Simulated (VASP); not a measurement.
# Rb3Hg (Fm-3m) in VASP: a series of runs

The runs below take Rb3Hg through single point, with PBEsol.

Program: VASP 6.6.1. These are calculated values, not measurements. Logs are shortened: lines on timing, memory, paths and dates and some standing lists are left out, and cuts for length are marked.

## Step 1: The cell of the first run

Symmetry: Fm-3m, No. 225, cubic system. The conventional cell has a = 10.054 Å, b = 10.054 Å, c = 10.054 Å, α = 90.00°, β = 90.00°, γ = 90.00°. Within 5.7 Å of Rb (site symmetry -43m) lie 10 Rb at 4.35 to 5.03 Å and 4 Hg at 4.35 Å. Rb (site symmetry m-3m) has 8 Rb at 4.35 Å and 6 Hg at 5.03 Å within 5.7 Å. Within 5.7 Å of Hg (site symmetry m-3m) lie 14 Rb at 4.35 to 5.03 Å.

## Step 2: Single point, PBEsol

File INCAR:

```
SYSTEM = Rb3Hg
ALGO = Normal
EDIFF = 1E-6
ENCUT = 500
GGA = PS
GGA_COMPAT = .FALSE.
ISIF = 2
ISMEAR = 1
LASPH = .TRUE.
LCHARG = .FALSE.
LREAL = .FALSE.
LWAVE = .FALSE.
NBANDS = 28
NELM = 120
PREC = Accurate
SIGMA = 0.1
```

File KPOINTS:

```
k-points
0
G
  2 2 2
  0 0 0
```

File POSCAR:

```
Rb3Hg
1.0
    0.0000000000      5.0269090000      5.0269090000
    5.0269090000      0.0000000000      5.0269090000
    5.0269090000      5.0269090000      0.0000000000
Rb Hg
3 1
Direct
    0.2500000000      0.2500000000      0.2500000000
    0.7500000000      0.7500000000      0.7500000000
    0.5000000000      0.5000000000      0.5000000000
    0.0000000000      0.0000000000      0.0000000000
```

Potentials or basis: VASP PAW PBE potentials, release 64 (Rb_sv, Hg).

The run is started by

```
cat potpaw_PBE.64/Rb_sv/POTCAR potpaw_PBE.64/Hg/POTCAR > POTCAR
mpirun -np 1 vasp_std > vasp.out
```

OUTCAR:

```text
SYSTEM = Rb3Hg
   EDIFF = 1E-6
   ENCUT = 500
   GGA = PS
   ISIF = 2
   ISMEAR = 1
   LASPH = .TRUE.
   LREAL = .FALSE.
   NELM = 120
   PREC = Accurate

 ion  position               nearest neighbor table
   1  0.250  0.250  0.250-   4 4.35   4 4.35   4 4.35   3 4.35   4 4.35   3 4.35   3 4.35   3 4.35
                             2 5.03   2 5.03   2 5.03   2 5.03   2 5.03   2 5.03
   2  0.750  0.750  0.750-   3 4.35   3 4.35   3 4.35   3 4.35   4 4.35   4 4.35   4 4.35   4 4.35
                             1 5.03   1 5.03   1 5.03   1 5.03   1 5.03   1 5.03
   3  0.500  0.500  0.500-   1 4.35   1 4.35   1 4.35   1 4.35   2 4.35   2 4.35   2 4.35   2 4.35

   4  0.000  0.000  0.000-   2 4.35   2 4.35   2 4.35   1 4.35   2 4.35   1 4.35   1 4.35   1 4.35

  LATTYP: Found a face centered cubic cell.
 ALAT       =    10.0538180000

  Lattice vectors:

 A1 = (   0.0000000000,   5.0269090000,   5.0269090000)
 A2 = (   5.0269090000,   0.0000000000,   5.0269090000)
 A3 = (   5.0269090000,   5.0269090000,   0.0000000000)

Analysis of symmetry for initial positions (statically):
=====================================================================
 Subroutine PRICEL returns:
 Original cell was already a primitive cell.

 Routine SETGRP: Setting up the symmetry group for a
 face centered cubic supercell.

 Subroutine GETGRP returns: Found 48 space group operations
 (whereof 48 operations were pure point group operations)
 out of a pool of 48 trial point group operations.

The static configuration has the point symmetry O_h .

Analysis of symmetry for dynamics (positions and initial velocities):
=====================================================================
 Subroutine PRICEL returns:
 Original cell was already a primitive cell.

 Routine SETGRP: Setting up the symmetry group for a
 face centered cubic supercell.

 Subroutine GETGRP returns: Found 48 space group operations
 (whereof 48 operations were pure point group operations)
 out of a pool of 48 trial point group operations.

The dynamic configuration has the point symmetry O_h .

 Subroutine INISYM returns: Found 48 space group operations
 (whereof 48 operations are pure point group operations),
 and found     1 'primitive' translations

----------------------------------------------------------------------------------------

                                     Primitive cell

  volume of cell :     254.0581

  direct lattice vectors                    reciprocal lattice vectors
     0.000000000  5.026909000  5.026909000    -0.099464701  0.099464701  0.099464701
     5.026909000  0.000000000  5.026909000     0.099464701 -0.099464701  0.099464701
     5.026909000  5.026909000  0.000000000     0.099464701  0.099464701 -0.099464701

  length of vectors
     7.109122885  7.109122885  7.109122885     0.172277915  0.172277915  0.172277915

  position of ions in fractional coordinates (direct lattice)
     0.250000000  0.250000000  0.250000000
     0.750000000  0.750000000  0.750000000
     0.500000000  0.500000000  0.500000000
     0.000000000  0.000000000  0.000000000

  ion indices of the primitive-cell ions
   primitive index   ion index
                 1           1
                 2           2
                 3           3
                 4           4

----------------------------------------------------------------------------------------

 KPOINTS: k-points

Automatic generation of k-mesh.
 Grid dimensions read from file:
 generate k-points for:    2    2    2

 Generating k-lattice:

  Cartesian coordinates                     Fractional coordinates (reciprocal lattice)
    -0.049732350  0.049732350  0.049732350     0.500000000  0.000000000  0.000000000
     0.049732350 -0.049732350  0.049732350     0.000000000  0.500000000  0.000000000
     0.049732350  0.049732350 -0.049732350     0.000000000  0.000000000  0.500000000

  Length of vectors
     0.086138958  0.086138958  0.086138958

  Shift w.r.t. Gamma in fractional coordinates (k-lattice)
     0.000000000  0.000000000  0.000000000

 Subroutine IBZKPT returns following result:
 ===========================================

 Found      3 irreducible k-points:

 Following reciprocal coordinates:
            Coordinates               Weight
  0.000000  0.000000  0.000000      1.000000
  0.500000  0.000000  0.000000      4.000000
  0.500000  0.500000  0.000000      3.000000
   k-points           NKPTS =      3   k-points in BZ     NKDIM =      3   number of bands    NBANDS=     28
   number of dos      NEDOS =    301   number of ions     NIONS =      4
   total plane-waves  NPLWV = 157464
   dimension x,y,z NGX =    54 NGY =   54 NGZ =   54
   dimension x,y,z NGXF=   108 NGYF=  108 NGZF=  108
   ions per type =               3   1
   NGX,Y,Z   is equivalent  to a cutoff of  12.63, 12.63, 12.63 a.u.
   NGXF,Y,Z  is equivalent  to a cutoff of  25.26, 25.26, 25.26 a.u.
 SYSTEM =  Rb3Hg
   PREC   = accura    normal or accurate (medium, high low for compatibility)
   ISTART =      0    job   : 0-new  1-cont  2-samecut
   ICHARG =      2    charge: 1-file 2-atom 10-const
   ISPIN  =      1    spin polarized calculation?
   LNONCOLLINEAR =      F non collinear calculations
   LSORBIT =      F    spin-orbit coupling
   LASPH  =      T    aspherical Exc in radial PAW
   ENCUT  =  500.0 eV  36.75 Ry    6.06 a.u.  12.96 12.96 12.96*2*pi/ulx,y,z
   NELM   =    120;   NELMIN=  2; NELMDL= -5     # of ELM steps
   EDIFF  = 0.1E-05   stopping-criterion for ELM
   LREAL  =      F    real-space projection
   EDIFFG = 0.1E-04   stopping-criterion for IOM
   NSW    =      0    number of steps for IOM
   IBRION =     -1    ionic relax: 0-MD 1-quasi-New 2-CG
   NFREE  =      0    steps in history (QN), initial steepest desc. (CG)
   ISIF   =      2    stress and relaxation
   ISYM   =      2    0-nonsym 1-usesym 2-fastsym
   POTIM  = 0.5000    time-step for ionic-motion
   TEBEG  =    0.0;   TEEND  =   0.0 temperature during run
   PSTRESS=    0.0 pullay stress
   NELECT =      39.0000    total number of electrons
   NUPDOWN=      -1.0000    fix difference up-down
   EMIN   =  10.00;   EMAX   =-10.00  energy-range for DOS
   EFERMI =   0.00;   METHOD = LEGACY
   ISMEAR =     1;   SIGMA  =   0.10  broadening in eV -4-tet -1-fermi 0-gaus
   EFERMI_NEDOS =   21; number of points for ismear=-14 and -15
   IALGO  =     38    algorithm
   IMIX   =      4    mixing-type and parameters
     AMIX     =   0.40;   BMIX     =  1.00
     AMIX_MAG =   1.60;   BMIX_MAG =  1.00
  volume/ion in A,a.u.               =      63.51       428.62
  Fermi-wavevector in a.u.,A,eV,Ry     =   0.876567  1.656472 10.454315  0.768371
  Thomas-Fermi vector in A             =   1.996395
   LORBIT       =      0    0 simple, 1 ext, 2 COOP (PROOUT), +10 PAW based schemes
   GGA     = PS    functional components
   LHFCALC =     F    Hartree Fock is set to
   AEXX    =    0.0000 exact exchange contribution
   IVDW    =     0    specifies the selected vdW correction
   LEPSILON=     F    determine dielectric tensor
   LRPA    =     F    only Hartree local field effects (RPA)
 non-spin polarized calculation
 Methfessel and Paxton  Order N= 1 SIGMA  =   0.10
  energy-cutoff  :      500.00
  volume of cell :      254.06
 maximum number of plane-waves:      6442
 NGX is ok and might be reduce to    54
   NGX = 25   NGY = 25   NGZ = 25

 number of electron      39.0000000 magnetization

 Free energy of the ion-electron system (eV)
  ---------------------------------------------------
  ext. energy  EPLUGINS =         0.00000000
  ---------------------------------------------------
  free energy    TOTEN  =        -3.31072717 eV

  energy without entropy =       -3.30447154  energy(sigma->0) =       -3.30864196

 E-fermi :   0.9435     XC(G=0):  -6.4855

 val. band max:        0.7069494988   @ k =   0.5000   0.5000   0.0000
 cond. band min:       1.0024897932   @ k =   0.5000   0.5000   0.0000
 fundamental gap:      0.2955402944
 Fermi energy:         0.9434761207

 k-point     1 :       0.0000    0.0000    0.0000
  band No.  band energies     occupation
      1     -28.2803      2.00000
      2     -28.2753      2.00000
      3     -28.0816      2.00000
      4     -12.4003      2.00000
      5     -12.4003      2.00000
      6     -12.4003      2.00000
[... 20 lines left out ...]
     27       2.6754     -0.00000
     28       4.2107      0.00000

 k-point     2 :       0.5000    0.0000    0.0000
  band No.  band energies     occupation
      1     -28.2776      2.00000
      2     -28.2773      2.00000
      3     -28.0823      2.00000
      4     -12.4166      2.00000
      5     -12.4166      2.00000
      6     -12.4061      2.00000
[... 20 lines left out ...]
     27       3.0190      0.00000
     28       4.0438      0.00000

 k-point     3 :       0.5000    0.5000    0.0000
  band No.  band energies     occupation
      1     -28.2780      2.00000
      2     -28.2766      2.00000
      3     -28.0826      2.00000
      4     -12.4514      2.00000
      5     -12.4514      2.00000
      6     -12.4143      2.00000
[... 20 lines left out ...]
     27       3.5332      0.00000
     28       3.7115      0.00000

------------------------ aborting loop because EDIFF is reached ----------------------------------------

  FORCE on cell =-STRESS in cart. coord.  units (eV):
  Direction    XX          YY          ZZ          XY          YZ          ZX
  --------------------------------------------------------------------------------------
  -------------------------------------------------------------------------------------
  Total       -0.0447447     -0.0447447     -0.0447447      0.0000000      0.0000000      0.0000000
  in kB       -0.2821757     -0.2821757     -0.2821757      0.0000000      0.0000000      0.0000000
  external PRESSURE =      -0.2821757 kB  Pullay stress =       0.0000000 kB

 VOLUME and BASIS-vectors are now :
 -----------------------------------------------------------------------------
  energy-cutoff  :      500.00
  volume of cell :      254.06
      direct lattice vectors                 reciprocal lattice vectors
     0.000000000  5.026909000  5.026909000    -0.099464701  0.099464701  0.099464701
     5.026909000  0.000000000  5.026909000     0.099464701 -0.099464701  0.099464701
     5.026909000  5.026909000  0.000000000     0.099464701  0.099464701 -0.099464701

 POSITION                                       TOTAL-FORCE (eV/Angst)
 -----------------------------------------------------------------------------------
      2.51345      2.51345      2.51345         0.000000      0.000000     -0.000000
      7.54036      7.54036      7.54036        -0.000000     -0.000000     -0.000000
      5.02691      5.02691      5.02691        -0.000000     -0.000000      0.000000
      0.00000      0.00000      0.00000        -0.000000     -0.000000      0.000000
 -----------------------------------------------------------------------------------
    total drift:                                0.000000      0.000000     -0.000000

  FREE ENERGIE OF THE ION-ELECTRON SYSTEM (eV)
  ---------------------------------------------------
  free  energy   TOTEN  =        -3.3107271662 eV

  energy  without entropy=       -3.3044715375  energy(sigma->0) =       -3.30864196
```

Wall time 41 s (1 thread of Intel Xeon 6975P-C (Granite Rapids), shared host); peak memory 0.37 GiB.

What came out:

```yaml
Free_energy: -3.3107 eV
Pressure: 0.0 GPa
Band_gap_on_the_k_mesh: zero (an odd number of electrons rules out a gap without spin polarisation)
```

Levels at points of the mesh, in eV from the Fermi level:
```tsv
k point	band 15	band 16	band 17	band 18	band 19	band 20	band 21	band 22	band 23	band 24
(0.00, 0.00, 0.00)	-7.49	-7.49	-7.49	-5.07	-0.88	0.20	0.20	0.20	1.23	1.23
(0.50, 0.00, 0.00)	-7.49	-7.48	-7.48	-4.84	-1.62	0.06	0.06	0.43	1.42	1.51
(0.50, 0.50, 0.00)	-7.49	-7.49	-7.48	-4.80	-1.33	-0.24	0.06	0.06	0.31	2.18
```

Caveat: the k points lie up to 0.54 Å⁻¹ apart, too coarse for converged energies and pressures of a metal; the PAW data sets were made with another functional, which shifts forces and pressure a little; spin-orbit coupling is left out, which moves the levels of the heavy elements.

## Step 3: Single point, PBEsol

File INCAR:

```
PREC = Accurate ; ENCUT = 500
EDIFF = 1E-6 ; ISMEAR = 1
SIGMA = 0.1 ; LREAL = False
LASPH = True ; NELM = 120
ALGO = Normal ; ISIF = 2
LWAVE = False ; LCHARG = False
GGA = PS ; NBANDS = 28
GGA_COMPAT = False
```

File KPOINTS:

```
regular mesh
0
Gamma
  2 2 2
```

POSCAR is that of step 2.

Potentials or basis: VASP PAW PBE potentials, release 64 (Rb_sv, Hg).

The run is started by

```
cat potpaw_PBE.64/Rb_sv/POTCAR potpaw_PBE.64/Hg/POTCAR > POTCAR
mpirun -np 1 vasp_std > vasp.out
```

Wall time 50 s (1 thread of Intel Xeon 6975P-C (Granite Rapids), shared host); peak memory 0.36 GiB.

It converged, with:

- Free energy: -3.3107 eV
- Pressure: 0.0 GPa
- Band gap on the k mesh: zero (an odd number of electrons rules out a gap without spin polarisation)

Levels at points of the mesh, in eV from the Fermi level:
```csv
k point,band 16,band 17,band 18,band 19,band 20,band 21,band 22,band 23
"(0.00, 0.00, 0.00)",-7.49,-7.49,-5.07,-0.88,0.20,0.20,0.20,1.23
"(0.50, 0.00, 0.00)",-7.48,-7.48,-4.84,-1.62,0.06,0.06,0.43,1.42
"(0.50, 0.50, 0.00)",-7.49,-7.48,-4.80,-1.33,-0.24,0.06,0.06,0.31
```

Caveat: the k points lie up to 0.54 Å⁻¹ apart, too coarse for converged energies and pressures of a metal; the PAW data sets were made with another functional, which shifts forces and pressure a little; spin-orbit coupling is left out, which moves the levels of the heavy elements.

The gap in the log of VASP goes by the Fermi energy; the results here count the filled bands.